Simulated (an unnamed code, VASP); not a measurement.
**MgCd2HgTe4: VASP beside the unnamed code**

Wanted: the spread between two codes on one cell, functional and k mesh. The cell is invented: As first built, before any earlier steps moved the atoms: it takes the CdHgSe2 structure with some of its atoms replaced by other elements, volume scaled by an estimate. It may not be a known or stable phase. The cell comes out of the VASP series on this material, whose earlier steps may have relaxed, scaled or displaced it; both programs get it as it stands.

Main program and level: unnamed code; plane waves, with VASP 6.6.1 beside it; relaxation of cell and atoms at PBE.

## Step 1: The starting structure

It takes space group P-42m (No. 111, tetragonal). The conventional cell has a = 6.591 Å, b = 6.591 Å, c = 6.593 Å, α = 90.00°, β = 90.00°, γ = 90.00°. Nearest to Hg lie 4 Te at 2.88 Å. Te has 1 Mg at 2.82 Å and 2 Cd at 2.86 Å and 1 Hg at 2.88 Å nearest. Cd has 4 Te at 2.86 Å nearest. Mg has 4 Te at 2.82 Å nearest. As first built, before any earlier steps moved the atoms: sites of the CdHgSe2 structure (space group 115) filled with other elements, volume scaled by an estimate. Farther neighbours and most contacts between anions are not listed.

## Step 2: unnamed code: relaxation of cell and atoms, PBE

The unnamed code runs on its default PAW (the set named soft_2) files.

The relaxed volume is the usual yardstick between codes: its relative difference is about their pressure difference at one cell divided by the bulk modulus.

Input file input.yaml:

```yaml
crystal:
  lattice:
    - [6.5909827017, 0.0, 0.0]
    - [0.0, 6.5909827017, 0.0]
    - [0.0, 0.0, 6.5928600466]
  atoms:
    - { symbol: Hg, position: [0.5, 0.5, 0.0] }
    - { symbol: Te, position: [0.7538742278, 0.7538742278, 0.2480612862] }
    - { symbol: Te, position: [0.2461257722, 0.2461257722, 0.2480612862] }
    - { symbol: Te, position: [0.7538742278, 0.2461257722, 0.7519387138] }
    - { symbol: Te, position: [0.2461257722, 0.7538742278, 0.7519387138] }
    - { symbol: Cd, position: [0.0, 0.5, 0.5] }
    - { symbol: Cd, position: [0.5, 0.0, 0.5] }
    - { symbol: Mg, position: [0.0, 0.0, 0.0] }
hamiltonian:
  xc: pbe
  pseudopotentials: { kind: paw }
kpoints:
  mp_grid: { grid: [4, 4, 4] }
scf:
  occupations: { method: fermi_dirac, width: 0.05 }
relax:
  f_tol: 0.01
  max_steps: 60
  cell: { stress_tol: 0.05 }
output:
  forces: true
  stress: true
```

Run with:

```bash
$ dft run input.yaml --threads 4 --pin off --max-ram 9216MiB --backend cpu --events-out ev --progress --plain --runs-dir out
```

Numbers of over 12 decimals in the logs are rounded to 6 here.

What it wrote:

```text
Engine: dft, aarch64-unknown-linux-gnu
Pseudopotentials: kind: paw
Pseudopotential: Hg, paw, valence charge 20, recommended cutoff 420 eV (normal), Hg.paw
Pseudopotential: Te, paw, valence charge 16, recommended cutoff 420 eV (normal), Te.paw
Pseudopotential: Cd, paw, valence charge 20, recommended cutoff 420 eV (normal), Cd.paw
Pseudopotential: Mg, paw, valence charge 10, recommended cutoff 420 eV (normal), Mg.paw
Functional definition: PBE
  parameter kappa = 0.804
  parameter beta = 0.066725
  exchange = pbe_x(kappa = kappa, mu = beta*pi^2/3)
  correlation = pbe_c(beta = beta)
Crystal: 8 atoms, lattice volume = 286.401 Å³
Basis set: ecut = 420 eV, 5575 PW (Γ), exchange–correlation on 90×90×90 points (8 copies of the dense FFT grid, shifted against one another)
Bands: 81, of which v1, the nominal top of the filled ones, is band 67 counted from 1 (66 counted from 0)
Symmetry: 8 space group operations
Space group: P-42m (ITA 111), of the structure as read, at distance tolerance 6.6e-5 Å
k-points: 18 of 64 (time reversal used)
Non-local potential: Hg, projectors of the file, l = 0: 3, l = 1: 2, l = 2: 2, l = 3: 1
Non-local potential: Te, projectors of the file, l = 0: 2, l = 1: 2, l = 2: 2, l = 3: 2
Non-local potential: Cd, projectors of the file, l = 0: 3, l = 1: 2, l = 2: 2, l = 3: 1
Non-local potential: Mg, projectors of the file, l = 0: 3, l = 1: 2, l = 2: 1
PAW form: soft (Blöchl's): semilocal exchange-correlation on the pseudo side does not see the compensation charge
PAW one-centre angular grid: Hg, 590 points (default); XC on 64 Gauss nodes
PAW one-centre angular grid: Te, 590 points (default); XC on 64 Gauss nodes
PAW one-centre angular grid: Cd, 590 points (default); XC on 64 Gauss nodes
PAW one-centre angular grid: Mg, 110 points (default); XC on 64 Gauss nodes
Initial density: superposition of atomic densities (neutral atoms: chi_scale 0, normalization atom), corrected by the library's trained network
Initial wavefunctions: pseudopotential atomic-orbital guess
Functional: x = pbe(κ = 0.804, μ = 0.219515), c = pbe(β = 0.066725)
SCF iter   1: F=—  HF=-60169.889515 eV  |F-HF|=—  |Δ(HF+E_count)|=         —  Δρ=1.05e-3  dr2=7.32e-3  ethr=1.77e-3  ⟨swp⟩=6.5  Hψ=5496  notcnv=0  defer=22
preconditioner: auto → Resta (q_TF=auto, 2.404 Å⁻¹)  ε∞=3.8  [insulator: Δε(μ)=0.552 eV  Ē_g=10.335 eV  σ=0.050 eV  W_gap=0.99  n_scr=80 (ndim 8)  ℏωp=17.3 eV  f_vac=0.188  D(μ)=0.01/eV (n_scr^D=0)  ε∞_Penn≈3.8]
SCF iter   2: F=—  HF=-60169.889518 eV  |F-HF|=—  |Δ(HF+E_count)|=   2.27e-6  Δρ=6.45e-4  dr2=2.65e-3  ethr=5.46e-6  ⟨swp⟩=2.5  Hψ=2681  notcnv=0  defer=57
SCF iter   3: F=—  HF=-60169.889514 eV  |F-HF|=—  |Δ(HF+E_count)|=   3.41e-6  Δρ=3.16e-4  dr2=2.48e-4  ethr=1.98e-6  ⟨swp⟩=2.0  Hψ=1901  notcnv=0  defer=57
SCF iter   4: F=—  HF=-60169.889496 eV  |F-HF|=—  |Δ(HF+E_count)|=   1.80e-5  Δρ=1.15e-4  dr2=6.38e-5  ethr=1.85e-7  ⟨swp⟩=2.0  Hψ=1784  notcnv=0  defer=57
SCF iter   5: F=—  HF=-60169.889446 eV  |F-HF|=—  |Δ(HF+E_count)|=   5.02e-5  Δρ=4.36e-5  dr2=1.10e-5  ethr=4.76e-8  ⟨swp⟩=2.2  Hψ=2337  notcnv=0  defer=57
SCF iter   6: F=—  HF=-60169.889450 eV  |F-HF|=—  |Δ(HF+E_count)|=   4.31e-6  Δρ=1.59e-5  dr2=1.03e-6  ethr=8.25e-9  ⟨swp⟩=2.0  Hψ=2294  notcnv=0  defer=57
SCF iter   7: F=—  HF=-60169.889452 eV  |F-HF|=—  |Δ(HF+E_count)|=   1.74e-6  Δρ=6.20e-6  dr2=1.08e-7  ethr=7.70e-10  ⟨swp⟩=2.1  Hψ=2355  notcnv=0  defer=57
SCF iter   8: F=-60169.889452 eV  HF=-60169.889452 eV  |F-HF|=6.69e-9  |Δ(HF+E_count)|=   2.01e-7  Δρ=3.13e-6  dr2=3.16e-8  ethr=7.46e-11  ⟨swp⟩=4.7  Hψ=4713  notcnv=0
SCF 1 converged in 8 iterations: F = -60169.889452 eV  dr2 = 3.16e-8
  greatest PAW one-centre occupation: 1.000 electrons in one spin orbital (limit 2), on the Hg atom at site 0 (counted from 0), in its partial waves of l = 0
relax step   1: F+E_penalty+E_count = -60169.88945230 eV  Δ(F+E_penalty+E_count) = +0.000e0 eV  max|allowed force component| = 1.462e-2 eV/Å  Δτ_max = 0.0000 Å  P = +0.108 GPa  Ω = 286.401 Å³  (8 SCF iters, dr2 threshold 1.00e-7 eV, accepted)
[...]
relax step   2: F+E_penalty+E_count = -60169.88955300 eV  Δ(F+E_penalty+E_count) = -1.007e-4 eV  max|allowed force component| = 1.313e-2 eV/Å  Δτ_max = 0.0051 Å  P = -0.044 GPa  Ω = 287.701 Å³  energy of the carried Pulay correction = -2.266e-4 eV  (5 SCF iters, dr2 threshold 4.40e-8 eV, accepted)
[...]
relax step   3: F+E_penalty+E_count = -60169.88972769 eV  Δ(F+E_penalty+E_count) = -1.747e-4 eV  max|allowed force component| = 3.172e-3 eV/Å  Δτ_max = 0.0027 Å  P = -0.009 GPa  Ω = 287.387 Å³  energy of the carried Pulay correction = -1.719e-4 eV  (5 SCF iters, dr2 threshold 1.08e-8 eV, accepted)
[...]
relax step   4: F+E_penalty+E_count = -60169.88989006 eV  Δ(F+E_penalty+E_count) = -1.624e-4 eV  max|allowed force component| = 3.166e-3 eV/Å  Δτ_max = 0.0000 Å  P = -0.009 GPa  Ω = 287.387 Å³  stress off target by 1.28e-2 GPa  SCF on the basis re-selected at this cell (its energy is not comparable with the rows above)  (5 SCF iters)
basis re-selected at this cell: Δ(F+E_penalty+E_count) = -1.624e-4 eV, ΔP = -0.000 GPa vs the last step (what re-selecting the basis moved, of the pressure what is left beyond the Pulay correction that the steps carried, after the strain that the cell walked since its last selection, with what the two solves' SCF thresholds leave and, on support functions, any second-order correction that the steps lacked; it is no m [...]
SCF converged after 5 iterations
Free energy (F): -60169.889890 eV
Harris-Foulkes:  -60169.889890 eV  (|F-HF|=2.18e-11)
Internal energy: -60169.889754 eV  (E = F + TS)
E sigma→0 (E₀):  -60169.889822 eV
Entropy (-TS):   -0.000136 eV (-0.017 meV/atom)
Fermi energy:    6.526319 eV
--- Per-component energies (eV) ---
  E_band       = -3122.810572
  E_kinetic    = 2407.720783
  E_local      = -19698.596944  (includes V_loc(G=0)·N_el)
  E_nonlocal   = -1005.082955
  E_hartree    = 9701.172906
  E_xc         = -1097.672470
  E_vxc        = -1156.299014  (∫ρ·V_xc dr)
  E_paw        = -37054.783862  (= ΣΔE_a)
  E_vpaw       = -3072.898479  (= ΣTr[D̂ρ^β])
  E_aug_tail   = 0.000172  (compensation charges beyond the density's cutoff)
  E_ewald      = -13422.647386
  E_smearing   = -0.000136  (= −TS)
  E_closure    = 0.000000  (closes the sum)
  Σ components = -60169.889890   (vs F -60169.889890, Δ=0.00e0)
--- Forces (eV/Å), atoms counted from 1 ---
  atom   1  Hg     0.00000000     0.00000000     0.00000000
  atom   2  Te     0.00015151     0.00015151     0.00316629
  atom   3  Te    -0.00015151    -0.00015151     0.00316629
  atom   4  Te     0.00015151    -0.00015151    -0.00316629
  atom   5  Te    -0.00015151     0.00015151    -0.00316629
  atom   6  Cd     0.00000000     0.00000000     0.00000000
  atom   7  Cd     0.00000000     0.00000000     0.00000000
  atom   8  Mg    -0.00000000     0.00000000     0.00000000
  max |Σ_I F_I| component: 7.81e-18 eV/Å
--- Stress (GPa, compression-positive) ---
       -0.012762       0.000000       0.000000
        0.000000      -0.012762      -0.000000
        0.000000      -0.000000      -0.002327
  P = ⅓ Tr σ = -0.0093 GPa (-0.093 kbar)
--- Relaxed structure (3 steps of the walk, 3 accepted, 1 SCFs on fresh bases) ---
  F+E_penalty+E_count = -60169.88989006 eV   max|allowed force component| = 3.166e-3 eV/Å   (the final SCF, on the basis selected at the relaxed cell)
  cell:  # Å, volume = 287.3867 Å³
    - [6.594905, 0.0, 0.0]
    - [0.0, 6.594905, 0]
    - [0.0, 0, 6.607688]
  atoms:
    - { symbol: Hg, position: [0.500000, 0.500000, 0] }
    - { symbol: Te, position: [0.753702, 0.753702, 0.248352] }
    - { symbol: Te, position: [0.246298, 0.246298, 0.248352] }
    - { symbol: Te, position: [0.753702, 0.246298, 0.751648] }
    - { symbol: Te, position: [0.246298, 0.753702, 0.751648] }
    - { symbol: Cd, position: [0, 0.500000, 0.5] }
    - { symbol: Cd, position: [0.500000, 0, 0.5] }
    - { symbol: Mg, position: [0, 0, 0] }
```

The job ended after 26 s (4 threads of Arm Neoverse V2, shared host; peak memory 0.91 GiB).

## Step 3: VASP: relaxation of cell and atoms, PBE

The same cell, functional, mesh and smearing now go to VASP, with its own data sets and cutoff.

Lines of VASP's logs that name or quote its potential files are left out.

Input file INCAR:

```
SYSTEM = MgCd2HgTe4
PREC = Accurate
ENCUT = 400
EDIFF = 1E-06
NELM = 100
ISMEAR = -1
SIGMA = 0.05
LREAL = .FALSE.
ALGO = Normal
GGA = PE
LORBIT = 11
LWAVE = .FALSE.
LCHARG = .FALSE.
KPAR = 4
IBRION = 2
NSW = 60
ISIF = 3
EDIFFG = -0.01
```

Input file POSCAR:

```
MgCd2HgTe4
1.0
    6.5909827017      0.0000000000      0.0000000000
    0.0000000000      6.5909827017      0.0000000000
    0.0000000000      0.0000000000      6.5928600466
Hg Te Cd Mg
1 4 2 1
Direct
    0.5000000000      0.5000000000      0.0000000000
    0.7538742278      0.7538742278      0.2480612862
    0.2461257722      0.2461257722      0.2480612862
    0.7538742278      0.2461257722      0.7519387138
    0.2461257722      0.7538742278      0.7519387138
    0.0000000000      0.5000000000      0.5000000000
    0.5000000000      0.0000000000      0.5000000000
    0.0000000000      0.0000000000      0.0000000000
```

Input file KPOINTS:

```
Automatic mesh
0
Gamma
4 4 4
0 0 0
```

Potentials, in the order of the species: Hg, Te, Cd and Mg (PBE family, release 64).

Run with:

```bash
$ mpirun -np 4 vasp_std
```

What it wrote:

```text
[banner, memory and clock lines left out]
running    4 mpi-ranks, on    1 nodes
 distrk:  each k-point on    1 cores,    4 groups
 distr:  one band on    1 cores,    1 groups

 POSCAR found type information on POSCAR HgTeCdMg
 POSCAR found :  4 types and       8 ions
 LDA part: xc-table for (Slater+PW92), standard interpolation
 POSCAR, INCAR and KPOINTS ok, starting setup
 FFT: planning ... GRIDC
 FFT: planning ... GRID_SOFT
 FFT: planning ... GRID
 WAVECAR not read
 entering main loop
       N       E                     dE             d eps       ncg     rms          rms(c)
DAV:   1     0.343686517565E+03    0.34369E+03   -0.22642E+04  1332   0.114E+03
DAV:   2     0.964372030267E+00   -0.34272E+03   -0.33314E+03  1576   0.278E+02
DAV:   3    -0.201554112532E+02   -0.21120E+02   -0.21012E+02  1582   0.717E+01
DAV:   4    -0.205257382686E+02   -0.37033E+00   -0.37004E+00  1693   0.862E+00
DAV:   5    -0.205306235583E+02   -0.48853E-02   -0.48849E-02  1560   0.105E+00    0.954E+00
DAV:   6    -0.196489700404E+02    0.88165E+00   -0.21571E+00  1493   0.113E+01    0.786E+00
DAV:   7    -0.196066739011E+02    0.42296E-01   -0.83496E-01  1447   0.366E+00    0.346E+00
DAV:   8    -0.196094040848E+02   -0.27302E-02   -0.62629E-02  1463   0.206E+00    0.107E+00
DAV:   9    -0.196113264750E+02   -0.19224E-02   -0.81563E-03  1523   0.762E-01    0.307E-01
DAV:  10    -0.196113892397E+02   -0.62765E-04   -0.13610E-03  1430   0.272E-01    0.133E-01
DAV:  11    -0.196116626778E+02   -0.27344E-03   -0.14699E-03  1512   0.216E-01    0.672E-02
DAV:  12    -0.196116233216E+02    0.39356E-04   -0.18321E-04  1482   0.103E-01    0.627E-02
DAV:  13    -0.196116209699E+02    0.23517E-05   -0.13314E-05  1484   0.143E-02    0.478E-02
DAV:  14    -0.196116213882E+02   -0.41830E-06   -0.12532E-05  1401   0.176E-02    0.162E-02
DAV:  15    -0.196116193307E+02    0.20575E-05   -0.65736E-06  1439   0.129E-02    0.342E-03
DAV:  16    -0.196116194002E+02   -0.69455E-07   -0.78163E-07   806   0.427E-03
   1 F= -.19611619E+02 E0= -.19611554E+02  d E =-.196116E+02
 curvature:   0.00 expect dE= 0.000E+00 dE for cont linesearch  0.000E+00
 trial: gam= 0.00000 g(F)=  0.441E-05 g(S)=  0.391E-04 ort = 0.000E+00 (trialstep = 0.100E+01)
 search vector abs. value=  0.435E-04
 reached required accuracy - stopping structural energy minimisation
```

OUTCAR, selected parts (step 3):

```text
ion  position               nearest neighbor table
   1  0.500  0.500  0.000-   2 2.88   3 2.88   4 2.88   5 2.88
   2  0.754  0.754  0.248-   8 2.82   7 2.86   6 2.86   1 2.88
   3  0.246  0.246  0.248-   8 2.82   7 2.86   6 2.86   1 2.88
   4  0.754  0.246  0.752-   8 2.82   7 2.86   6 2.86   1 2.88
   5  0.246  0.754  0.752-   8 2.82   7 2.86   6 2.86   1 2.88
   6  0.000  0.500  0.500-   2 2.86   3 2.86   4 2.86   5 2.86
   7  0.500  0.000  0.500-   2 2.86   3 2.86   4 2.86   5 2.86
   8  0.000  0.000  0.000-   2 2.82   3 2.82   4 2.82   5 2.82

  LATTYP: Found a simple tetragonal cell.
 ALAT       =     6.5909827017
 C/A-ratio  =     1.0002848354

 Subroutine GETGRP returns: Found  8 space group operations
 (whereof  8 operations were pure point group operations)

The static configuration has the point symmetry D_2d.

 Found     18 irreducible k-points:

   k-points           NKPTS =     18   k-points in BZ     NKDIM =     18   number of bands    NBANDS=     37

   dimension x,y,z NGX =    48 NGY =   48 NGZ =   48
   dimension x,y,z NGXF=    96 NGYF=   96 NGZF=   96

   ENCUT  =  400.0 eV  29.40 Ry    5.42 a.u.  10.75 10.75 10.75*2*pi/ulx,y,z

   NELECT =      62.0000    total number of electrons

 k-points in reciprocal lattice and weights: Automatic mesh
   0.00000000  0.00000000  0.00000000       0.016
   0.25000000  0.00000000  0.00000000       0.062
   0.50000000  0.00000000  0.00000000       0.031
   0.25000000  0.25000000  0.00000000       0.062
   0.50000000  0.25000000  0.00000000       0.062
   0.50000000  0.50000000  0.00000000       0.016
   0.00000000  0.00000000  0.25000000       0.031
   0.25000000  0.00000000  0.25000000       0.125
   0.50000000  0.00000000  0.25000000       0.062
[...]
0.50000000  0.25000000  0.50000000       0.062
   0.50000000  0.50000000  0.50000000       0.016

 average (electrostatic) potential at core
       1 -40.8518       2 -91.6099       3 -91.6099       4 -91.6099       5 -91.6099
       6 -39.3264       7 -39.3264       8 -39.5126

 E-fermi :   2.2362

 k-point     1 :       0.0000    0.0000    0.0000
  band No.  band energies     occupation
    ...
     27       0.3443      2.00000
     28       0.3443      2.00000
     29       1.9027      1.99747
     30       1.9027      1.99747
     31       1.9313      1.99552
     32       2.4925      0.01183
     33       3.9977      0.00000
     34       4.5029      0.00000
     35       4.6817      0.00000
     36       4.7127      0.00000
    ...

 k-point     2 :       0.2500    0.0000    0.0000
  band No.  band energies     occupation
    ...
     27       0.4757      2.00000
     28       0.4818      2.00000
     29       0.7678      2.00000
     30       1.6041      1.99999
     31       1.6287      1.99999
     32       3.6339      0.00000
     33       4.4684      0.00000
     34       4.8630      0.00000
     35       5.0332      0.00000
     36       5.3302      0.00000
    ...

 k-point     3 :       0.5000    0.0000    0.0000
  band No.  band energies     occupation
    ...
     27       0.0223      2.00000
     28       0.8459      2.00000
     29       0.8539      2.00000
     30       1.1269      2.00000
     31       1.1405      2.00000
     32       4.3271      0.00000
     33       4.8901      0.00000
     34       5.3910      0.00000
     35       5.3987      0.00000
     36       5.7839      0.00000
    ...

  Total        0.0121886      0.0121886      0.0786484      0.0000000      0.0000000      0.0000000
  in kB        0.0681853      0.0681853      0.4399731      0.0000000      0.0000000      0.0000000
  external PRESSURE =       0.1921146 kB  Pullay stress =       0.0000000 kB

  energy-cutoff  :      400.00
  volume of cell :      286.40
      direct lattice vectors                 reciprocal lattice vectors
     6.590982702  0.000000000  0.000000000     0.151722443  0.000000000  0.000000000
     0.000000000  6.590982702  0.000000000     0.000000000  0.151722443  0.000000000
     0.000000000  0.000000000  6.592860047     0.000000000  0.000000000  0.151679240

 POSITION                                       TOTAL-FORCE (eV/Angst)
 -----------------------------------------------------------------------------------
      3.29549      3.29549      0.00000         0.000000     -0.000000      0.000000
      4.96877      4.96877      1.63543         0.000319      0.000319      0.004761
      1.62221      1.62221      1.63543        -0.000319     -0.000319      0.004761
      4.96877      1.62221      4.95743         0.000319     -0.000319     -0.004761
      1.62221      4.96877      4.95743        -0.000319      0.000319     -0.004761
      0.00000      3.29549      3.29643         0.000000      0.000000      0.000000
      3.29549      0.00000      3.29643        -0.000000      0.000000      0.000000
      0.00000      0.00000      0.00000         0.000000      0.000000      0.000000
 -----------------------------------------------------------------------------------
    total drift:                               -0.000000     -0.000000     -0.000000

  FREE ENERGIE OF THE ION-ELECTRON SYSTEM (eV)
  ---------------------------------------------------
  free  energy   TOTEN  =       -19.6116194002 eV

  energy  without entropy=      -19.6114886730  energy(sigma->0) =      -19.61155404

 reached required accuracy - stopping structural energy minimisation

 total charge
# of ion       s       p       d       tot
------------------------------------------
    1        0.725   0.358   9.368  10.451
    2        1.353   2.041   0.018   3.411
    3        1.353   2.041   0.018   3.411
    4        1.353   2.041   0.018   3.411
    5        1.353   2.041   0.018   3.411
    6        0.462   0.285   9.529  10.276
    7        0.462   0.285   9.529  10.276
    8        0.176   0.125   0.022   0.323
--------------------------------------------------
tot          7.235   9.215  28.520  44.970

[... 3 further parts left out ...]
```

The run keeps the 8 symmetry operations of its start, so it cannot find a distortion of lower symmetry.

## Step 4: Comparison

Known differences besides the PAW data sets themselves: both relaxations stop at a tolerance, which leaves soft axes loose, and VASP keeps its plane-wave basis; the data sets hold 134 valence electrons in the unnamed code (default PAW (the set named soft_2) files) and 62 in VASP; the cutoff is 420 eV in the unnamed code and 400 eV in VASP; VASP leaves aspherical gradient terms in its spheres out (LASPH is not set), the unnamed code keeps them; the unnamed code adds a Pulay correction to the stress that steers its cell, VASP none. Total energies have different zeros and are not compared.

The two programs side by side:

```tsv
quantity	unnamed code	VASP	difference
volume (Å³)	287.39	286.40	+0.34 %
edge a after relaxation, in the typed setting (Å)	6.595	6.591	+0.06 %
edge c after relaxation, in the typed setting (Å)	6.608	6.593	+0.22 %
```

The walks stopped with -0.01 GPa left in the unnamed code and 0.02 GPa in VASP; each walk ends within a tolerance, so the volume difference is uncertain by about these residues over the bulk modulus, most in soft cells.

## Step 5: Results

| Item | Value |
| --- | --- |
| difference in volume (relaxation of cell and atoms, PBE) | 0.34 % |

In words: The difference in volume is 0.34 % (relaxation of cell and atoms, PBE), within the 1.2 % picked in this series as the mark of a large difference, as far as the stopping tolerances let one tell. How closely two codes agree says nothing of how well the functional describes the real material.

[Lines on the potential files, build, host, timing and source positions are cut from VASP's logs without a mark.]

[Logs are printed without paths, hosts, clocks, repeated set-up lines and the standing remarks that a program may print on its own settings, such as how far it seeks lower states.]

[Hosts, paths, dates, database ids (printed as entryN), source tags and the programs' standing remarks are cut or masked in the printed files.]
